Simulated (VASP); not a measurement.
# TaRu in VASP: a series of runs, part 3 of 3

VASP 6.6.1. Earlier steps stand in the parts before.

## Step 5: Work function, BLYP

Input file INCAR:

```
PREC = Accurate
ENCUT = 520
EDIFF = 1E-6
ISMEAR = -1
SIGMA = 0.05
LREAL = F
LASPH = T
NELM = 100
ALGO = Fast
ISIF = 2
LWAVE = F
LCHARG = T
LDIPOL = T
IDIPOL = 3
DIPOL = 0.5 0.5 0.500
GGA = B5
ALDAX = 1.0
AGGAX = 1.0
AGGAC = 1.0
ALDAC = 0.0
LELF = T
LVHAR = T
LVACPOTAV = T
```

Input file KPOINTS:

```
Automatic mesh
0
Gamma
  6 6 1
```

Input file POSCAR:

```
TaRu
1.0
    3.1870000000      0.0000000000      0.0000000000
    0.0000000000      3.1870000000      0.0000000000
    0.0000000000      0.0000000000     26.1545000000
Ta Ru
4 4
Direct
    0.5000000000      0.5000000000      0.2867575369
    0.5000000000      0.5000000000      0.4086103730
    0.5000000000      0.5000000000      0.5304632090
    0.5000000000      0.5000000000      0.6523160450
    0.0000000000      0.0000000000      0.3476839550
    0.0000000000      0.0000000000      0.4695367910
    0.0000000000      0.0000000000      0.5913896270
    0.0000000000      0.0000000000      0.7132424631
```

Potentials or basis: VASP PAW PBE potentials, release 64 (Ta_pv, Ru_pv).

Started as:

```console
cat potpaw_PBE.64/Ta_pv/POTCAR potpaw_PBE.64/Ru_pv/POTCAR > POTCAR
mpirun -np 1 vasp_std > vasp.out
```

OUTCAR:

```text
PREC = Accurate
   ENCUT = 520
   EDIFF = 1E-6
   ISMEAR = -1
   LREAL = F
   LASPH = T
   NELM = 100
   ISIF = 2
   GGA = B5

 ion  position               nearest neighbor table
   1  0.500  0.500  0.287-   5 2.76   5 2.76   5 2.76   5 2.76   2 3.19
   2  0.500  0.500  0.409-   5 2.76   6 2.76   5 2.76   6 2.76   5 2.76   6 2.76   5 2.76   6 2.76
                             3 3.19   1 3.19
   3  0.500  0.500  0.530-   6 2.76   6 2.76   6 2.76   6 2.76   7 2.76   7 2.76   7 2.76   7 2.76
                             2 3.19   4 3.19
   4  0.500  0.500  0.652-   7 2.76   7 2.76   7 2.76   7 2.76   8 2.76   8 2.76   8 2.76   8 2.76
                             3 3.19
   5  0.000  0.000  0.348-   2 2.76   2 2.76   2 2.76   2 2.76   1 2.76   1 2.76   1 2.76   1 2.76
                             6 3.19
   6  0.000  0.000  0.470-   3 2.76   3 2.76   3 2.76   3 2.76   2 2.76   2 2.76   2 2.76   2 2.76
                             7 3.19   5 3.19
   7  0.000  0.000  0.591-   3 2.76   4 2.76   3 2.76   4 2.76   3 2.76   4 2.76   3 2.76   4 2.76
                             6 3.19   8 3.19
   8  0.000  0.000  0.713-   4 2.76   4 2.76   4 2.76   4 2.76   7 3.19

  LATTYP: Found a simple tetragonal cell.
 ALAT       =     3.1870000000
 C/A-ratio  =     8.2066206464

  Lattice vectors:

 A1 = (   3.1870000000,   0.0000000000,   0.0000000000)
 A2 = (   0.0000000000,   3.1870000000,   0.0000000000)
 A3 = (   0.0000000000,   0.0000000000,  26.1545000000)

Analysis of symmetry for initial positions (statically):
=====================================================================
 Subroutine PRICEL returns:
 Original cell was already a primitive cell.

 Routine SETGRP: Setting up the symmetry group for a
 simple tetragonal supercell.

 Subroutine GETGRP returns: Found  8 space group operations
 (whereof  8 operations were pure point group operations)
 out of a pool of 16 trial point group operations.

The static configuration has the point symmetry C_4v.

Analysis of symmetry for dynamics (positions and initial velocities):
=====================================================================
 Subroutine PRICEL returns:
 Original cell was already a primitive cell.

 Routine SETGRP: Setting up the symmetry group for a
 simple tetragonal supercell.

 Subroutine GETGRP returns: Found  8 space group operations
 (whereof  8 operations were pure point group operations)
 out of a pool of 16 trial point group operations.

The dynamic configuration has the point symmetry C_4v.

 Subroutine INISYM returns: Found  8 space group operations
 (whereof  8 operations are pure point group operations),
 and found     1 'primitive' translations

----------------------------------------------------------------------------------------

                                     Primitive cell

  volume of cell :     265.6504

  direct lattice vectors                    reciprocal lattice vectors
     3.187000000  0.000000000  0.000000000     0.313774710  0.000000000  0.000000000
     0.000000000  3.187000000  0.000000000     0.000000000  0.313774710  0.000000000
     0.000000000  0.000000000 26.154500000     0.000000000  0.000000000  0.038234338

  length of vectors
     3.187000000  3.187000000 26.154500000     0.313774710  0.313774710  0.038234338

  position of ions in fractional coordinates (direct lattice)
     0.500000000  0.500000000  0.286757537
     0.500000000  0.500000000  0.408610373
     0.500000000  0.500000000  0.530463209
     0.500000000  0.500000000  0.652316045
     0.000000000  0.000000000  0.347683955
[... 60 lines left out ...]
   NGXF,Y,Z  is equivalent  to a cutoff of  25.04, 25.04, 24.92 a.u.
 SYSTEM =  unknown system
   PREC   = accura    normal or accurate (medium, high low for compatibility)
   ISTART =      0    job   : 0-new  1-cont  2-samecut
   ICHARG =      2    charge: 1-file 2-atom 10-const
   ISPIN  =      1    spin polarized calculation?
   LNONCOLLINEAR =      F non collinear calculations
   LSORBIT =      F    spin-orbit coupling
   LASPH  =      T    aspherical Exc in radial PAW
   ENCUT  =  520.0 eV  38.22 Ry    6.18 a.u.   5.93  5.93 48.63*2*pi/ulx,y,z
   NELM   =    100;   NELMIN=  2; NELMDL= -5     # of ELM steps
   EDIFF  = 0.1E-05   stopping-criterion for ELM
   LREAL  =      F    real-space projection
   EDIFFG = 0.1E-04   stopping-criterion for IOM
   NSW    =      0    number of steps for IOM
   IBRION =     -1    ionic relax: 0-MD 1-quasi-New 2-CG
   NFREE  =      0    steps in history (QN), initial steepest desc. (CG)
   ISIF   =      2    stress and relaxation
   ISYM   =      2    0-nonsym 1-usesym 2-fastsym
   POTIM  = 0.5000    time-step for ionic-motion
   TEBEG  =    0.0;   TEEND  =   0.0 temperature during run
   PSTRESS=    0.0 pullay stress
   NELECT =     100.0000    total number of electrons
   NUPDOWN=      -1.0000    fix difference up-down
   EMIN   =  10.00;   EMAX   =-10.00  energy-range for DOS
   EFERMI =   0.00;   METHOD = LEGACY
   ISMEAR =    -1;   SIGMA  =   0.05  broadening in eV -4-tet -1-fermi 0-gaus
   EFERMI_NEDOS =   21; number of points for ismear=-14 and -15
   IALGO  =     68    algorithm
   IMIX   =      4    mixing-type and parameters
     AMIX     =   0.40;   BMIX     =  1.00
     AMIX_MAG =   1.60;   BMIX_MAG =  1.00
  volume/ion in A,a.u.               =      33.21       224.09
  Fermi-wavevector in a.u.,A,eV,Ry     =   1.182056  2.233762 19.010821  1.397256
  Thomas-Fermi vector in A             =   2.318317
   LORBIT       =      0    0 simple, 1 ext, 2 COOP (PROOUT), +10 PAW based schemes
   GGA     = B5    functional components
   LHFCALC =     F    Hartree Fock is set to
   AEXX    =    0.0000 exact exchange contribution
   IVDW    =     0    specifies the selected vdW correction
   LEPSILON=     F    determine dielectric tensor
   LRPA    =     F    only Hartree local field effects (RPA)
 non-spin polarized calculation
 RMM-DIIS sequential band-by-band and
  energy-cutoff  :      520.00
  volume of cell :      265.65
 maximum number of plane-waves:      7248
 NGX is ok and might be reduce to    24
   NGX = 11   NGY = 11   NGZ = 97

 number of electron     100.0000000 magnetization

 dipolmoment           0.000000      0.000000      0.001652 electrons x Angstroem

 number of electron      99.9999984 magnetization

 dipolmoment           0.000000      0.000000     -0.020086 electrons x Angstroem

 Free energy of the ion-electron system (eV)
  ---------------------------------------------------
  ext. energy  EPLUGINS =         0.00000000
  ---------------------------------------------------
  free energy    TOTEN  =       -72.33754404 eV

  energy without entropy =      -72.24682820  energy(sigma->0) =      -72.29218612

 E-fermi :   2.7217     XC(G=0):  -6.8952

 val. band max:        2.7216775713   @ k =   0.5000   0.3333   0.0000
 cond. band min:       2.7270578717   @ k =   0.5000   0.0000   0.0000
 fundamental gap:      0.0053803004
 Fermi energy:         2.7217059398

 k-point     1 :       0.0000    0.0000    0.0000
  band No.  band energies     occupation
      1     -40.3393      2.00000
      2     -40.2760      2.00000
      3     -40.2504      2.00000
      4     -40.2504      2.00000
      5     -40.2448      2.00000
      6     -40.2233      2.00000
[... 619 lines left out ...]
     59       4.9300      0.00000
     60       4.9300      0.00000

------------------------ aborting loop because EDIFF is reached ----------------------------------------

  FORCE on cell =-STRESS in cart. coord.  units (eV):
  Direction    XX          YY          ZZ          XY          YZ          ZX
  --------------------------------------------------------------------------------------
  -------------------------------------------------------------------------------------
  Total       -1.9569216     -1.9569216     -0.9078498      0.0000000      0.0000000      0.0000000
  in kB      -11.8024848    -11.8024848     -5.4753773      0.0000000      0.0000000      0.0000000
  external PRESSURE =      -9.6934490 kB  Pullay stress =       0.0000000 kB

 VOLUME and BASIS-vectors are now :
 -----------------------------------------------------------------------------
  energy-cutoff  :      520.00
  volume of cell :      265.65
      direct lattice vectors                 reciprocal lattice vectors
     3.187000000  0.000000000  0.000000000     0.313774710  0.000000000  0.000000000
     0.000000000  3.187000000  0.000000000     0.000000000  0.313774710  0.000000000
     0.000000000  0.000000000 26.154500000     0.000000000  0.000000000  0.038234338

 POSITION                                       TOTAL-FORCE (eV/Angst)
 -----------------------------------------------------------------------------------
      1.59350      1.59350      7.50000        -0.000000     -0.000000      0.336562
      1.59350      1.59350     10.68700         0.000000      0.000000     -0.375422
      1.59350      1.59350     13.87400         0.000000      0.000000      0.125680
      1.59350      1.59350     17.06100         0.000000     -0.000000      2.882111
      0.00000      0.00000      9.09350        -0.000000      0.000000     -0.370287
      0.00000      0.00000     12.28050         0.000000      0.000000     -0.215638
      0.00000      0.00000     15.46750         0.000000      0.000000     -0.042972
      0.00000      0.00000     18.65450         0.000000     -0.000000     -2.340033
 -----------------------------------------------------------------------------------
    total drift:                                0.000000      0.000000     -0.000307

  FREE ENERGIE OF THE ION-ELECTRON SYSTEM (eV)
  ---------------------------------------------------
  free  energy   TOTEN  =       -72.3375440442 eV

  energy  without entropy=      -72.2468282018  energy(sigma->0) =      -72.29218612

 vacuum level on the upper side and lower side of the slab         6.591         6.949
```

It took 11 min on 1 thread of AMD EPYC 9R45 (Zen 5), shared host; peak memory 0.37 GiB.

Results:

| Property | Result |
| --- | --- |
| Free energy | -72.3375 eV |
| Largest force | 2.882 eV/Å |
| Band gap on the k mesh | none (metal or under the smearing width) |
| Work function of the upper face | 3.87 eV |
| Work function of the lower face | 4.23 eV |

Forces on the atoms (eV/Å):
```
Ta   0.000  0.000  0.337
Ta   0.000  0.000 -0.375
Ta   0.000  0.000  0.126
Ta   0.000  0.000  2.882
Ru   0.000  0.000 -0.370
Ru   0.000  0.000 -0.216
Ru   0.000  0.000 -0.043
Ru   0.000  0.000 -2.340
```

Levels at points of the mesh, in eV from the Fermi level:
| k point | band 48 | band 49 | band 50 | band 51 | band 52 | band 53 |
| --- | --- | --- | --- | --- | --- | --- |
| (0.00, 0.00, 0.00) | -1.11 | -0.81 | -0.40 | -0.37 | -0.10 | 0.16 |
| (0.50, 0.00, 0.00) | -0.58 | -0.42 | -0.38 | -0.06 | 0.01 | 0.35 |
| (0.50, 0.50, 0.00) | -0.20 | -0.16 | -0.12 | 0.08 | 0.19 | 0.36 |

Caveat: the PAW data sets were made with another functional, which shifts forces and pressure a little. The run has no spin-orbit coupling, so splittings on Ta are missing.

## Step 6: The runs side by side

| level | gap on the mesh (eV) | largest force (eV/Å) | work function (eV) |
| --- | --- | --- | --- |
| PBEsol | none | 3.25 | 4.18 |
| RPBE | none | 2.72 | 3.88 |
| revPBE | none | 2.71 | 3.90 |
| BLYP | none | 2.88 | 3.87 |

Alike in all rows: task work function; potentials or basis VASP PAW PBE potentials, release 64 (Ta_pv, Ru_pv); no spin polarisation; cell as given; k mesh 6 × 6 × 1; cutoff (eV) 520; smearing fermi-dirac 0.05 eV.

Every run on the cell as given and a fine mesh finds a metal.

Caveats: the PAW data sets were made with another functional, which shifts forces and pressure a little.

Absolute energies hang on the potentials; compare differences alone.
